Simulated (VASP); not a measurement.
# Be16C7 (a cell with a defect) (V_C) in VASP: single point with PBE0

Aim: the single point of Be16C7 (a cell with a defect) (V_C) with PBE0.

All numbers are computed with VASP 6.6.1; they aren't measurements. Logs are shortened: lines on timing, memory, paths and dates and some standing lists are left out, and cuts for length are marked.

### 1 The cell of the first run

The cell holds a defect, 23 atoms: a = 6.121 Å, b = 6.121 Å, c = 6.121 Å, α = 60.00°, β = 60.00°, γ = 60.00°.

### 2 Single point, PBE0

The input, POSCAR:

```
Be16C7
1.0
    0.0000000000      4.3283941192      4.3283941192
    4.3283941192      0.0000000000      4.3283941192
    4.3283941192      4.3283941192      0.0000000000
Be C
16 7
Direct
    0.3521752817      0.3555400592      0.3997066887
    0.1880047083      0.1920414404     -0.0098869922
    0.5225067589      0.3249492889      0.8612767063
    0.0840103086      0.1544027150      0.6273381068
    0.3157207842      0.9361680148      0.3715631507
    0.1284386084      0.5210069452      0.1746880789
    0.3053896142      0.8296555805      0.8727411987
    0.0597529733      0.6379137122      0.6858172286
    0.8598595659      0.2880137973      0.3433279895
    0.6590109467      0.0892472269      0.1809937551
    0.8282411104      0.4000145978      0.8690667966
    0.6234601426      0.0234033590      0.6857391899
    1.0049530388      0.8800932602      0.3077971619
    0.6046284083      0.6587730527      0.0971283680
    0.8925387779      0.8776127469      0.9163624516
    0.6962769292      0.6925786587      0.4946041117
   -0.0043062697      0.0648102440     -0.0222519265
   -0.0227573514     -0.0228013855      0.5562053237
   -0.0498618032      0.5100686396      0.0373821715
    0.0191416068      0.5364323518      0.5011806172
    0.5263206469      0.0055099324      0.0294162435
    0.4526014919     -0.0029204023      0.5319058882
    0.4610673643      0.5020114964      0.0556958954
```

The input, INCAR.step1:

```
ALGO = Normal
EDIFF = 1E-5
ENCUT = 520
GGA = PE
ISIF = 2
ISMEAR = 0
LASPH = T
LCHARG = F
LREAL = Auto
LUSENCCL = F
LWAVE = T
NBANDS = 47
NELECT = 62.0
NELM = 100
PREC = Accurate
SIGMA = 0.01
```

The input, INCAR.step2:

```
AEXX = 0.25
ALGO = Normal
EDIFF = 1E-6
ENCUT = 520
GGA = PE
ISIF = 2
ISMEAR = 0
ISTART = 1
LASPH = T
LCHARG = F
LHFCALC = T
LREAL = Auto
LUSENCCL = F
LWAVE = F
NBANDS = 47
NELECT = 62.0
NELM = 100
PREC = Accurate
PRECFOCK = Fast
SIGMA = 0.01
```

The input, KPOINTS:

```
k-points
0
Gamma
  1 1 1
```

Potentials or basis: VASP PAW PBE potentials, release 64 (Be, C).

The run is started by

```sh
> cat potpaw_PBE.64/Be/POTCAR potpaw_PBE.64/C/POTCAR > POTCAR
> cp INCAR.step1 INCAR
> mpirun -np 1 vasp_gam > vasp.out
> cp INCAR.step2 INCAR
> mpirun -np 1 vasp_gam > vasp.out
```

OUTCAR:

```text
AEXX = 0.25
   EDIFF = 1E-6
   ENCUT = 520
   GGA = PE
   ISIF = 2
   ISMEAR = 0
   ISTART = 1
   LASPH = T
   LHFCALC = T
   LREAL = Auto
   NELECT = 62.0
   NELM = 100
   PREC = Accurate
   PRECFOCK = Fast

 ion  position               nearest neighbor table
   1  0.352  0.356  0.400-  20 1.71  23 1.73  22 1.79   6 1.98   4 2.04  10 2.14
   2  0.188  0.192  0.990-  17 1.75  19 1.82  21 1.87   9 2.19   3 2.21  11 2.21  13 2.22   7 2.33
                             5 2.34
   3  0.523  0.325  0.861-  21 1.69  23 1.78  10 2.05  11 2.16   2 2.21  12 2.26
   4  0.084  0.154  0.627-  17 1.78  18 1.81  22 1.85  20 1.95   1 2.04   5 2.06  15 2.07   7 2.10
                            11 2.11   9 2.33
   5  0.316  0.936  0.372-  18 1.75  21 1.79  22 1.82   4 2.06  10 2.25  16 2.32  13 2.33   2 2.34

   6  0.128  0.521  0.175-  19 1.72  23 1.75  20 1.80   1 1.98   7 2.17   9 2.23  15 2.24  13 2.36

   7  0.305  0.830  0.873-  17 1.75  23 1.76  22 1.77   4 2.10   6 2.17  15 2.28  12 2.29   2 2.33
                            14 2.35
   8  0.060  0.638  0.686-  20 1.69  18 1.70  19 1.76  11 2.06  15 2.08  13 2.12
   9  0.860  0.288  0.343-  19 1.68  18 1.71   2 2.19   6 2.23  12 2.24  13 2.28  14 2.29   4 2.33

  10  0.659  0.089  0.181-  17 1.77  22 1.82  21 1.85   3 2.05  15 2.07  23 2.09   1 2.14  13 2.16
                            11 2.17  16 2.20   5 2.25
  11  0.828  0.400  0.869-  17 1.71  23 1.87  20 1.90  19 2.01   8 2.06   4 2.11  14 2.11   3 2.16
                            10 2.17   2 2.21  16 2.33
  12  0.623  0.023  0.686-  18 1.81  22 1.82  21 1.84   9 2.24  15 2.26   3 2.26   7 2.29  14 2.38

  13  0.005  0.880  0.308-  17 1.77  18 1.80  20 1.81   8 2.12  10 2.16  16 2.21   2 2.22   9 2.28
                             5 2.33   6 2.36
  14  0.605  0.659  0.097-  23 1.75  19 1.75  21 1.79  11 2.11  15 2.25   9 2.29   7 2.35  12 2.38

  15  0.893  0.878  0.916-  17 1.80  18 1.82  21 1.83  19 1.88  10 2.07   4 2.07   8 2.08   6 2.24
                            14 2.25  12 2.26   7 2.28
  16  0.696  0.693  0.495-  20 1.72  22 1.75  10 2.20  13 2.21   5 2.32  11 2.33
  17  0.996  0.065  0.978-  11 1.71   7 1.75   2 1.75  13 1.77  10 1.77   4 1.78  15 1.80
  18  0.977  0.977  0.556-   8 1.70   9 1.71   5 1.75  13 1.80   4 1.81  12 1.81  15 1.82
  19  0.950  0.510  0.037-   9 1.68   6 1.72  14 1.75   8 1.76   2 1.82  15 1.88  11 2.01
  20  0.019  0.536  0.501-   8 1.69   1 1.71  16 1.72   6 1.80  13 1.81  11 1.90   4 1.95
  21  0.526  0.006  0.029-   3 1.69   5 1.79  14 1.79  15 1.83  12 1.84  10 1.85   2 1.87
  22  0.453  0.997  0.532-  16 1.75   7 1.77   1 1.79   5 1.82  12 1.82  10 1.82   4 1.85
  23  0.461  0.502  0.056-   1 1.73   6 1.75  14 1.75   7 1.76   3 1.78  11 1.87  10 2.09

  LATTYP: Found a face centered cubic cell.
 ALAT       =     8.6567882384

  Lattice vectors:

 A1 = (   0.0000000000,   4.3283941192,   4.3283941192)
 A2 = (   4.3283941192,   0.0000000000,   4.3283941192)
 A3 = (   4.3283941192,   4.3283941192,   0.0000000000)

Analysis of symmetry for initial positions (statically):
=====================================================================
 Subroutine PRICEL returns:
 Original cell was already a primitive cell.

 Routine SETGRP: Setting up the symmetry group for a
 face centered cubic supercell.

 Subroutine GETGRP returns: Found  1 space group operations
 (whereof  1 operations were pure point group operations)
 out of a pool of 48 trial point group operations.

The static configuration has the point symmetry C_1 .

Analysis of symmetry for dynamics (positions and initial velocities):
=====================================================================
 Subroutine PRICEL returns:
 Original cell was already a primitive cell.

 Routine SETGRP: Setting up the symmetry group for a
 face centered cubic supercell.

 Subroutine GETGRP returns: Found  1 space group operations
 (whereof  1 operations were pure point group operations)
 out of a pool of 48 trial point group operations.

The dynamic configuration has the point symmetry C_1 .

 Subroutine INISYM returns: Found  1 space group operations
 (whereof  1 operations are pure point group operations),
 and found     1 'primitive' translations

----------------------------------------------------------------------------------------

                                     Primitive cell

  volume of cell :     162.1849

  direct lattice vectors                    reciprocal lattice vectors
     0.000000000  4.328394119  4.328394119    -0.115516283  0.115516283  0.115516283
     4.328394119  0.000000000  4.328394119     0.115516283 -0.115516283  0.115516283
     4.328394119  4.328394119  0.000000000     0.115516283  0.115516283 -0.115516283

  length of vectors
     6.121273667  6.121273667  6.121273667     0.200080071  0.200080071  0.200080071

  position of ions in fractional coordinates (direct lattice)
     0.352175282  0.355540059  0.399706689
     0.188004708  0.192041440  0.990113008
     0.522506759  0.324949289  0.861276706
     0.084010309  0.154402715  0.627338107
     0.315720784  0.936168015  0.371563151
     0.128438608  0.521006945  0.174688079
[... 15 lines left out ...]
     0.452601492  0.997079598  0.531905888
     0.461067364  0.502011496  0.055695895

  ion indices of the primitive-cell ions
   primitive index   ion index
                 1           1
                 2           2
                 3           3
                 4           4
                 5           5
                 6           6
[... 15 lines left out ...]
                22          22
                23          23

----------------------------------------------------------------------------------------

 KPOINTS: k-points

Automatic generation of k-mesh.
 Grid dimensions read from file:
 generate k-points for:    1    1    1

 Generating k-lattice:

  Cartesian coordinates                     Fractional coordinates (reciprocal lattice)
    -0.115516283  0.115516283  0.115516283     1.000000000  0.000000000  0.000000000
     0.115516283 -0.115516283  0.115516283     0.000000000  1.000000000  0.000000000
     0.115516283  0.115516283 -0.115516283     0.000000000  0.000000000  1.000000000

  Length of vectors
     0.200080071  0.200080071  0.200080071

  Shift w.r.t. Gamma in fractional coordinates (k-lattice)
     0.000000000  0.000000000  0.000000000

 Subroutine IBZKPT returns following result:
 ===========================================

 Found      1 irreducible k-points:

 Following reciprocal coordinates:
            Coordinates               Weight
  0.000000  0.000000  0.000000      1.000000
   k-points           NKPTS =      1   k-points in BZ     NKDIM =      1   number of bands    NBANDS=     47
   number of dos      NEDOS =    301   number of ions     NIONS =     23
   total plane-waves  NPLWV = 110592
   dimension x,y,z NGX =    48 NGY =   48 NGZ =   48
   dimension x,y,z NGXF=    96 NGYF=   96 NGZF=   96
   ions per type =              16   7
   NGX,Y,Z   is equivalent  to a cutoff of  13.04, 13.04, 13.04 a.u.
   NGXF,Y,Z  is equivalent  to a cutoff of  26.07, 26.07, 26.07 a.u.
 SYSTEM =  unknown system
   PREC   = accura    normal or accurate (medium, high low for compatibility)
   ISTART =      1    job   : 0-new  1-cont  2-samecut
   ICHARG =      0    charge: 1-file 2-atom 10-const
   ISPIN  =      1    spin polarized calculation?
   LNONCOLLINEAR =      F non collinear calculations
   LSORBIT =      F    spin-orbit coupling
   LASPH  =      T    aspherical Exc in radial PAW
   ENCUT  =  520.0 eV  38.22 Ry    6.18 a.u.  11.38 11.38 11.38*2*pi/ulx,y,z
   NELM   =    100;   NELMIN=  2; NELMDL=  0     # of ELM steps
   EDIFF  = 0.1E-05   stopping-criterion for ELM
   LREAL  =      T    real-space projection
   EDIFFG = 0.1E-04   stopping-criterion for IOM
   NSW    =      0    number of steps for IOM
   IBRION =     -1    ionic relax: 0-MD 1-quasi-New 2-CG
   NFREE  =      0    steps in history (QN), initial steepest desc. (CG)
   ISIF   =      2    stress and relaxation
   ISYM   =      3    0-nonsym 1-usesym 2-fastsym
   POTIM  = 0.5000    time-step for ionic-motion
   TEBEG  =    0.0;   TEEND  =   0.0 temperature during run
   PSTRESS=    0.0 pullay stress
   NELECT =      62.0000    total number of electrons
   NUPDOWN=      -1.0000    fix difference up-down
   EMIN   =  10.00;   EMAX   =-10.00  energy-range for DOS
   EFERMI =   0.00;   METHOD = LEGACY
   ISMEAR =     0;   SIGMA  =   0.01  broadening in eV -4-tet -1-fermi 0-gaus
   EFERMI_NEDOS =   21; number of points for ismear=-14 and -15
   IALGO  =     38    algorithm
   IMIX   =      1    mixing-type and parameters
     AMIX     =   0.40;   BMIX     =  1.00
     AMIX_MAG =   1.60;   BMIX_MAG =  1.00
  volume/ion in A,a.u.               =       7.05        47.59
  Fermi-wavevector in a.u.,A,eV,Ry     =   1.188143  2.245264 19.207114  1.411683
  Thomas-Fermi vector in A             =   2.324279
   LORBIT       =      0    0 simple, 1 ext, 2 COOP (PROOUT), +10 PAW based schemes
   GGA     = PE    functional components
   LHFCALC =     T    Hartree Fock is set to
   PRECFOCK=fast      Normal, Fast or Accurate (Low or Medium for compatibility)
   ENCUT4O =  -1.0   cutoff for four orbital integrals eV
   NKREDX  =     1    reduce k-point grid by
   NKREDY  =     1    reduce k-point grid by
   NKREDZ  =     1    reduce k-point grid by
   AEXX    =    0.2500 exact exchange contribution
   HFSCREEN=    0.0000 screening length (either q_TF or 0.3 A-1)
   HFSCREENC=   0.0000 screening length for correlation (either q_TF or 0.3 A-1)
   ENCUTFOCK=  -1.0 apply spherical cutoff to Coloumb kernel
   IVDW    =     0    specifies the selected vdW correction
   LEPSILON=     F    determine dielectric tensor
   LRPA    =     F    only Hartree local field effects (RPA)
 non-spin polarized calculation
 Gauss-broadening in eV      SIGMA  =   0.01
  energy-cutoff  :      520.00
  volume of cell :      162.18
 maximum number of plane-waves:      2191
 NGX is ok and might be reduce to    48
  NGX = 24; NGY = 24; NGZ = 24

 number of electron      62.0000000 magnetization

 Free energy of the ion-electron system (eV)
  ---------------------------------------------------
  ext. energy  EPLUGINS =         0.00000000
  ---------------------------------------------------
  free energy    TOTEN  =      -119.22943534 eV

  energy without entropy =     -119.22943534  energy(sigma->0) =     -119.22943534

 E-fermi :   6.7531     XC(G=0):  -8.9017

 val. band max:        6.6536104102   @ k =   0.0000   0.0000   0.0000
 cond. band min:       9.6231721277   @ k =   0.0000   0.0000   0.0000
 fundamental gap:      2.9695617175
 Fermi energy:         6.7530926218

 k-point     1 :       0.0000    0.0000    0.0000
  band No.  band energies     occupation
      1     -10.1873      2.00000
      2      -7.4686      2.00000
      3      -7.3646      2.00000
      4      -7.3543      2.00000
      5      -6.9395      2.00000
      6      -6.4988      2.00000
[... 35 lines left out ...]
     42      13.8370      0.00000
     43      14.1773      0.00000
 [bands above 43 left out]

------------------------ aborting loop because EDIFF is reached ----------------------------------------

  FORCE on cell =-STRESS in cart. coord.  units (eV):
  Direction    XX          YY          ZZ          XY          YZ          ZX
  --------------------------------------------------------------------------------------
  -------------------------------------------------------------------------------------
  Total       41.9770565     23.4309257     32.2143777      2.8291009      3.1962551     -0.8682025
  in kB      414.6791253    231.4672962    318.2364627     27.9478642     31.5748740     -8.5767200
  external PRESSURE =     321.4609614 kB  Pullay stress =       0.0000000 kB

 VOLUME and BASIS-vectors are now :
 -----------------------------------------------------------------------------
  energy-cutoff  :      520.00
  volume of cell :      162.18
      direct lattice vectors                 reciprocal lattice vectors
     0.000000000  4.328394119  4.328394119    -0.115516283  0.115516283  0.115516283
     4.328394119  0.000000000  4.328394119     0.115516283 -0.115516283  0.115516283
     4.328394119  4.328394119  0.000000000     0.115516283  0.115516283 -0.115516283

 POSITION                                       TOTAL-FORCE (eV/Angst)
 -----------------------------------------------------------------------------------
      3.26901      3.25444      3.06327        -0.002722     -0.017867     -0.007361
      5.11683      5.09936      1.64499        -0.039756     -0.051835     -0.030539
      5.13445      5.98956      3.66812         0.004669      0.026589     -0.080563
      3.38368      3.07900      1.03195         0.040782      0.022758     -0.026680
      5.66038      2.97484      5.41867         0.034276      0.001199      0.013299
      3.01124      1.31205      2.81106        -0.009321     -0.028691      0.031858
[... 15 lines left out ...]
      6.61805      4.26134      6.27479         0.004563      0.030793      0.024919
      2.41398      2.23676      4.16858         0.006460     -0.026572     -0.009363
 -----------------------------------------------------------------------------------
    total drift:                               -0.005072     -0.009335     -0.002043

  FREE ENERGIE OF THE ION-ELECTRON SYSTEM (eV)
  ---------------------------------------------------
  free  energy   TOTEN  =      -119.2294353385 eV

  energy  without entropy=     -119.2294353385  energy(sigma->0) =     -119.22943534
```

It used 39 s of CPU time on 1 × NVIDIA H100 80GB with 1 thread of AMD EPYC 7R13 Processor (Zen 3), on a shared host.

Results:

```yaml
Free_energy: -119.2294 eV
Largest_force: 0.085 eV/Å
```

Forces in eV/Å, atoms in the order of the input:
```
Be  -0.003 -0.018 -0.007
Be  -0.040 -0.052 -0.031
Be   0.005  0.027 -0.081
Be   0.041  0.023 -0.027
Be   0.034  0.001  0.013
Be  -0.009 -0.029  0.032
Be  -0.029 -0.014  0.038
Be   0.007 -0.009 -0.004
Be  -0.043 -0.002  0.039
Be   0.014 -0.030  0.007
Be  -0.006  0.066  0.019
Be  -0.020 -0.005  0.012
Be  -0.034  0.021 -0.042
Be   0.008  0.002  0.025
Be   0.037 -0.018 -0.016
Be   0.032  0.029  0.018
C   -0.001  0.057 -0.058
C   -0.019 -0.034  0.039
C    0.016  0.045 -0.002
C   -0.003 -0.030 -0.006
C    0.002 -0.035  0.014
C    0.005  0.031  0.025
C    0.006 -0.027 -0.009
```

Caveat: the k points lie up to 1.26 Å⁻¹ apart; the cell carries a net charge on a neutralising background, which shifts energy and pressure; the cell is charged against a uniform background, so pressure and absolute levels hang on convention; the PAW data sets were made with another functional, which shifts forces and pressure a little.
